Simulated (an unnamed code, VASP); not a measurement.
# AlPt in two plane-wave programs

One calculation is typed for both programs; each brings its own data sets. How far apart do they land? The cell is taken from a series of runs on this material, whose earlier steps may have relaxed, scaled, displaced or heated it; both programs get it as it stands.

Calculated with the unnamed code; plane waves, with VASP 6.6.1 beside it; LDA.

### Step 1. The starting structure

The structure is cubic, space group P2_13 (No. 198). Conventional cell: a = 4.834 Å, b = 4.834 Å, c = 4.834 Å, α = 90.00°, β = 90.00°, γ = 90.00°. Nearest to Al lie 7 Pt at 2.58 to 2.60 Å. Pt has 7 Al at 2.58 to 2.60 Å nearest. Farther neighbours are not listed.

### Step 2. VASP: relaxation of cell and atoms, LDA

The relaxed volume is the usual yardstick between codes: in a stiff, nearly cubic crystal its relative difference is about their pressure difference at one cell divided by the bulk modulus.

Lines of VASP's logs that name or quote its potential files are left out.

The input, INCAR:

```
SYSTEM = AlPt
PREC = Accurate
ENCUT = 500
EDIFF = 1E-07
NELM = 120
ISMEAR = 1
SIGMA = 0.2
LREAL = .FALSE.
ALGO = Normal
GGA = PW92
NBANDS = 34
LASPH = .TRUE.
LORBIT = 11
LWAVE = .FALSE.
LCHARG = .FALSE.
ISIF = 3
IBRION = 2
NSW = 80
EDIFFG = -0.005
GGA_COMPAT = .FALSE.
NELMIN = 4
KPAR = 2
```

The input, POSCAR:

```
AlPt
1.0
    4.8340590000      0.0000000000      0.0000000000
    0.0000000000      4.8340590000      0.0000000000
    0.0000000000      0.0000000000      4.8340590000
Al Pt
4 4
Direct
    0.8440246075      0.8440246075      0.8440246075
    0.6559753925      0.1559753925      0.3440246075
    0.3440246075      0.6559753925      0.1559753925
    0.1559753925      0.3440246075      0.6559753925
    0.1543708403      0.1543708403      0.1543708403
    0.3456291597      0.8456291597      0.6543708403
    0.6543708403      0.3456291597      0.8456291597
    0.8456291597      0.6543708403      0.3456291597
```

The input, KPOINTS:

```
Automatic mesh
0
Gamma
6 6 6
0 0 0
```

Potentials, in the order of the species: Al and Pt (LDA family, release 64).

On the command line:

```sh
$ mpirun -np 2 vasp_std
```

Numbers of over 12 decimals in the logs are rounded to 6 here.

Output:

```text
[banner, memory and clock lines left out]
running    2 mpi-ranks, on    1 nodes
 distrk:  each k-point on    1 cores,    2 groups
 distr:  one band on    1 cores,    1 groups

 POSCAR found type information on POSCAR AlPt
 POSCAR found :  2 types and       8 ions
|                                                                             |
|               ----> ADVICE to this user running VASP <----                  |
|                                                                             |
|     You enforced a specific xc type in the INCAR file but a different       |
|     [... a line on the potential file left out ...]
|     I HOPE YOU KNOW WHAT YOU ARE DOING!                                     |
|                                                                             |

 LDA part: xc-table for (Slater(with rela. corr.)+PW92), standard interpolation
 POSCAR, INCAR and KPOINTS ok, starting setup
 FFT: planning ... GRIDC
 FFT: planning ... GRID_SOFT
 FFT: planning ... GRID
 WAVECAR not read
 entering main loop
       N       E                     dE             d eps       ncg     rms          rms(c)
DAV:   1     0.236149039657E+03    0.23615E+03   -0.23718E+04  1632   0.136E+03
DAV:   2    -0.468989606565E+02   -0.28305E+03   -0.26929E+03  1846   0.267E+02
DAV:   3    -0.579874179399E+02   -0.11088E+02   -0.10886E+02  2054   0.478E+01
DAV:   4    -0.581090714798E+02   -0.12165E+00   -0.12137E+00  1902   0.542E+00
DAV:   5    -0.581103791927E+02   -0.13077E-02   -0.13067E-02  1932   0.579E-01    0.222E+01
DAV:   6    -0.556860962604E+02    0.24243E+01   -0.11131E+01  1758   0.199E+01    0.749E+00
DAV:   7    -0.554428091458E+02    0.24329E+00   -0.52773E-01  1726   0.428E+00    0.449E+00
DAV:   8    -0.553517585429E+02    0.91051E-01   -0.76584E-02  1936   0.147E+00    0.691E-01
DAV:   9    -0.553504378491E+02    0.13207E-02   -0.47205E-03  1894   0.385E-01    0.262E-01
DAV:  10    -0.553503582106E+02    0.79638E-04   -0.77103E-04  1832   0.175E-01    0.526E-02
DAV:  11    -0.553503454423E+02    0.12768E-04   -0.26870E-05  1818   0.320E-02    0.150E-02
DAV:  12    -0.553503442754E+02    0.11669E-05   -0.22884E-06  1896   0.741E-03    0.452E-03
DAV:  13    -0.553503441686E+02    0.10680E-06   -0.54429E-07  1782   0.400E-03    0.155E-03
DAV:  14    -0.553503441677E+02    0.91131E-09   -0.14330E-08   934   0.677E-04
   1 F= -.55350344E+02 E0= -.55350686E+02  d E =-.553503E+02
 curvature:   0.00 expect dE= 0.000E+00 dE for cont linesearch  0.000E+00
 trial: gam= 0.00000 g(F)=  0.110E-04 g(S)=  0.216E-02 ort = 0.000E+00 (trialstep = 0.100E+01)
 search vector abs. value=  0.218E-02
 bond charge predicted
       N       E                     dE             d eps       ncg     rms          rms(c)
DAV:   1    -0.553700192309E+02   -0.19675E-01   -0.34632E-01  1658   0.395E+00    0.932E-01
DAV:   2    -0.553501952145E+02    0.19824E-01   -0.94418E-02  1672   0.198E+00    0.234E-01
DAV:   3    -0.553496824453E+02    0.51277E-03   -0.25477E-03  1700   0.297E-01    0.120E-01
DAV:   4    -0.553495562752E+02    0.12617E-03   -0.49360E-04  1762   0.815E-02    0.313E-02
DAV:   5    -0.553495587169E+02   -0.24416E-05   -0.51036E-05  1938   0.435E-02    0.147E-02
DAV:   6    -0.553495591918E+02   -0.47491E-06   -0.90399E-06  1756   0.182E-02    0.193E-03
DAV:   7    -0.553495591640E+02    0.27819E-07   -0.36383E-07  1584   0.391E-03
   2 F= -.55349559E+02 E0= -.55349958E+02  d E =0.785004E-03
 trial-energy change:    0.000785  1 .order    0.000787   -0.002175    0.003750
 step:   0.3672(harm=  0.3672)  dis= 0.00007  next Energy=   -55.350744 (dE=-0.399E-03)
 bond charge predicted
       N       E                     dE             d eps       ncg     rms          rms(c)
DAV:   1    -0.553589536209E+02   -0.93944E-02   -0.13864E-01  1660   0.250E+00    0.601E-01
DAV:   2    -0.553510065526E+02    0.79471E-02   -0.38022E-02  1674   0.125E+00    0.141E-01
DAV:   3    -0.553507931699E+02    0.21338E-03   -0.10296E-03  1692   0.191E-01    0.702E-02
DAV:   4    -0.553507420287E+02    0.51141E-04   -0.19441E-04  1764   0.513E-02    0.195E-02
DAV:   5    -0.553507429912E+02   -0.96246E-06   -0.19685E-05  1940   0.271E-02    0.942E-03
DAV:   6    -0.553507433661E+02   -0.37495E-06   -0.35551E-06  1746   0.111E-02    0.125E-03
DAV:   7    -0.553507433359E+02    0.30194E-07   -0.18352E-07  1022   0.272E-03
   3 F= -.55350743E+02 E0= -.55351106E+02  d E =-.399168E-03
 curvature:  -0.18 expect dE=-0.851E-06 dE for cont linesearch -0.576E-08
 trial: gam= 0.00593 g(F)=  0.453E-05 g(S)=  0.103E-06 ort =-0.826E-05 (trialstep = 0.873E+00)
 search vector abs. value=  0.462E-05
 reached required accuracy - stopping structural energy minimisation
```

OUTCAR, selected parts (step 2):

```text
ion  position               nearest neighbor table
   1  0.844  0.844  0.844-   6 2.58   7 2.58   8 2.58   8 2.59   6 2.59   7 2.59   5 2.60   3 2.99
                             4 2.99   2 2.99   2 2.99   4 2.99   3 2.99
   2  0.656  0.156  0.344-   5 2.58   7 2.58   8 2.58   7 2.59   5 2.59   8 2.59   6 2.60   1 2.99
                             1 2.99   3 2.99   3 2.99   4 2.99   4 2.99
   3  0.344  0.656  0.156-   5 2.58   6 2.58   8 2.58   8 2.59   6 2.59   5 2.59   7 2.60   1 2.99
                             4 2.99   2 2.99   2 2.99   4 2.99   1 2.99
   4  0.156  0.344  0.656-   5 2.58   6 2.58   7 2.58   5 2.59   7 2.59   6 2.59   8 2.60   1 2.99
                             3 2.99   2 2.99   1 2.99   2 2.99   3 2.99
   5  0.154  0.154  0.154-   2 2.58   3 2.58   4 2.58   4 2.59   2 2.59   3 2.59   1 2.60   6 2.99
                             7 2.99   8 2.99   6 2.99   8 2.99   7 2.99
   6  0.346  0.846  0.654-   1 2.58   3 2.58   4 2.58   3 2.59   1 2.59   4 2.59   2 2.60   8 2.99
                             5 2.99   5 2.99   7 2.99   7 2.99   8 2.99
   7  0.654  0.346  0.846-   1 2.58   2 2.58   4 2.58   4 2.59   2 2.59   1 2.59   3 2.60   8 2.99
                             5 2.99   8 2.99   6 2.99   6 2.99   5 2.99
   8  0.846  0.654  0.346-   1 2.58   2 2.58   3 2.58   1 2.59   3 2.59   2 2.59   4 2.60   7 2.99
                             5 2.99   7 2.99   5 2.99   6 2.99   6 2.99

  LATTYP: Found a simple cubic cell.
 ALAT       =     4.8340590000

 Subroutine GETGRP returns: Found 12 space group operations
 (whereof  3 operations were pure point group operations)

The static configuration has the point symmetry C_3 .
 The point group associated with its full space group is T   .

 Found     24 irreducible k-points:

   k-points           NKPTS =     24   k-points in BZ     NKDIM =     24   number of bands    NBANDS=     34

   dimension x,y,z NGX =    36 NGY =   36 NGZ =   36
   dimension x,y,z NGXF=    72 NGYF=   72 NGZF=   72

   ENCUT  =  500.0 eV  36.75 Ry    6.06 a.u.   8.81  8.81  8.81*2*pi/ulx,y,z

   NELECT =      52.0000    total number of electrons

 k-points in reciprocal lattice and weights: Automatic mesh
   0.00000000  0.00000000  0.00000000       0.005
   0.16666667  0.00000000  0.00000000       0.028
   0.33333333  0.00000000  0.00000000       0.028
   0.50000000  0.00000000  0.00000000       0.014
   0.16666667  0.16666667  0.00000000       0.056
   0.33333333  0.16666667  0.00000000       0.056
  -0.16666667  0.33333333  0.00000000       0.056
   0.50000000  0.16666667  0.00000000       0.028
  -0.16666667  0.50000000  0.00000000       0.028
[...]
0.50000000  0.50000000  0.33333333       0.028
   0.50000000  0.50000000  0.50000000       0.005

 average (electrostatic) potential at core
       1 -67.6197       2 -67.6197       3 -67.6197       4 -67.6197       5 -63.6799
       6 -63.6799       7 -63.6799       8 -63.6799

 E-fermi :  10.7691

 k-point     1 :       0.0000    0.0000    0.0000
  band No.  band energies     occupation
    ...
     23       8.9478      2.00000
     24       8.9478      2.00000
     25      10.5255      2.07090
     26      10.5255      2.07090
     27      10.5255      2.07090
     28      15.0031      0.00000
     29      15.0031      0.00000
     30      15.0031      0.00000
     31      15.1894      0.00000
     32      15.1894      0.00000
    ...

 k-point     2 :       0.1667    0.0000    0.0000
  band No.  band energies     occupation
    ...
     22       8.5251      2.00000
     23       8.9275      2.00000
     24       9.4320      2.00000
     25      10.1195      2.00004
     26      10.3502      2.01165
     27      11.6913     -0.00000
     28      13.7713     -0.00000
     29      14.1440     -0.00000
     30      14.3591     -0.00000
     31      14.3714     -0.00000
    ...

 k-point     3 :       0.3333    0.0000    0.0000
  band No.  band energies     occupation
    ...
     22       8.5223      2.00000
     23       9.0104      2.00000
     24       9.2458      2.00000
     25       9.9230      2.00000
     26      10.4237      2.03478
     27      11.9541     -0.00000
     28      12.9250     -0.00000
     29      13.6532     -0.00000
     30      13.7263     -0.00000
     31      14.2660     -0.00000
    ...

  Total       -0.0023835     -0.0023835     -0.0023835      0.0000000      0.0000000      0.0000000
  in kB       -0.0337288     -0.0337288     -0.0337288      0.0000000      0.0000000      0.0000000
  external PRESSURE =      -0.0337288 kB  Pullay stress =       0.0000000 kB

  energy-cutoff  :      500.00
  volume of cell :      113.22
      direct lattice vectors                 reciprocal lattice vectors
     4.837761087 -0.000000000  0.000000000     0.206707190 -0.000000000  0.000000000
     0.000000000  4.837761087  0.000000000     0.000000000  0.206707190 -0.000000000
     0.000000000  0.000000000  4.837761087     0.000000000  0.000000000  0.206707190

 POSITION                                       TOTAL-FORCE (eV/Angst)
 -----------------------------------------------------------------------------------
      4.08325      4.08325      4.08325         0.001706      0.001706      0.001706
      3.17339      0.75451      1.66437        -0.001706     -0.001706      0.001706
      1.66437      3.17339      0.75451         0.001706     -0.001706     -0.001706
      0.75451      1.66437      3.17339        -0.001706      0.001706     -0.001706
      0.74677      0.74677      0.74677        -0.002219     -0.002219     -0.002219
      1.67211      4.09099      3.16565         0.002219      0.002219     -0.002219
      3.16565      1.67211      4.09099        -0.002219      0.002219      0.002219
      4.09099      3.16565      1.67211         0.002219     -0.002219      0.002219
 -----------------------------------------------------------------------------------
    total drift:                               -0.000000     -0.000000      0.000000

  FREE ENERGIE OF THE ION-ELECTRON SYSTEM (eV)
  ---------------------------------------------------
  free  energy   TOTEN  =       -55.3507433359 eV

  energy  without entropy=      -55.3518315603  energy(sigma->0) =      -55.35110608

 reached required accuracy - stopping structural energy minimisation

 total charge
# of ion       s       p       d       tot
------------------------------------------
    1        0.384   0.405   0.000   0.789
    2        0.384   0.405   0.000   0.789
    3        0.384   0.405   0.000   0.789
    4        0.384   0.405   0.000   0.789
    5        0.696   0.686   8.218   9.600
    6        0.696   0.686   8.218   9.600
    7        0.696   0.686   8.218   9.600
    8        0.696   0.686   8.218   9.600
--------------------------------------------------
tot          4.319   4.364  32.873  41.555

[... 3 further parts left out ...]
```

CONTCAR:

```
AlPt
   1.00000000000000
     4.8377610869313488   -0.0000000000000000    0.0000000000000000
     0.0000000000000000    4.8377610869313488    0.0000000000000000
     0.0000000000000000    0.0000000000000000    4.8377610869313488
  Al              Pt
     4     4
Direct
     0.8440381479170787    0.8440381479170787    0.8440381479170787
     0.6559618520829213    0.1559618520829213    0.3440381479170787
     0.3440381479170787    0.6559618520829213    0.1559618520829213
     0.1559618520829213    0.3440381479170787    0.6559618520829213
     0.1543622026946733    0.1543622026946733    0.1543622026946733
     0.3456377973053267    0.8456377973053267    0.6543622026946733
     0.6543622026946733    0.3456377973053267    0.8456377973053267
     0.8456377973053267    0.6543622026946733    0.3456377973053267
```

(Part 1 of 2 ends here.)

[Lines on the potential files, build, host, timing and source positions are cut from VASP's logs without a mark.]

[Logs are printed without paths, hosts, clocks, repeated set-up lines and the standing remarks that a program may print on its own settings, such as how far it seeks lower states.]

[Hosts, paths, dates, database ids (printed as entryN), source tags and the programs' standing remarks are cut or masked in the printed files.]

[VASP runs that did not converge can be left out without a line of their own.]
